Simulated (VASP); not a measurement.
Input of a VASP 6.6.1 run:

INCAR

```
PREC     = Accurate       # precision mode
ENCUT    = 520            # plane-wave cutoff, eV
EDIFF    = 1E-7           # SCF threshold, eV
ISMEAR   = 1              # smearing method
SIGMA    = 0.1            # smearing width, eV
LREAL    = False          # projectors in reciprocal space
LASPH    = True           # aspherical terms in the spheres
NELM     = 100            # most SCF steps
ALGO     = Normal         # electronic algorithm
ISIF     = 2              # what is computed and relaxed
LWAVE    = False          # write WAVECAR
LCHARG   = True           # write CHGCAR
GGA      = PS             # functional
LELF     = True           # ELF
LVHAR    = True         
NBANDS   = 26             # bands
```

The input KPOINTS:

```
Automatic mesh
0
Gamma
  9 9 9
```

The input POSCAR:

```
LaSi2Ir2
1.0
   -2.0739372996      2.0739372996      5.1914287852
    2.0739372996     -2.0739372996      5.1914287852
    2.0739372996      2.0739372996     -5.1914287852
La Si Ir
1 2 2
Direct
    0.0000000000      0.0000000000      0.0000000000
    0.3730000000      0.3730000000      0.0000000000
    0.6270000000      0.6270000000      0.0000000000
    0.7500000000      0.2500000000      0.5000000000
    0.2500000000      0.7500000000      0.5000000000
```

Potentials or basis: VASP PAW PBE potentials, release 64 (La, Si, Ir).

The run is started by

```bash
$ cat potpaw_PBE.64/La/POTCAR potpaw_PBE.64/Si/POTCAR potpaw_PBE.64/Ir/POTCAR > POTCAR
$ mpirun -np 1 vasp_std > vasp.out
```

Estimate the pressure.

-6.0 GPa.

Predict the largest force.

0.298 eV/Å.

Stress tensor (GPa, compression positive):
```
-6.20  0.00  0.00
 0.00 -6.20  0.00
 0.00  0.00 -5.52
```

Caveat: the PAW data sets were made with another functional, which shifts forces and pressure a little.

The PBEsol single point behind this (5 atoms in its input) took 6.4 min on one MPI rank of Intel Xeon Platinum 8124M (Skylake/Cascade Lake). The host was shared, so the time is rough.
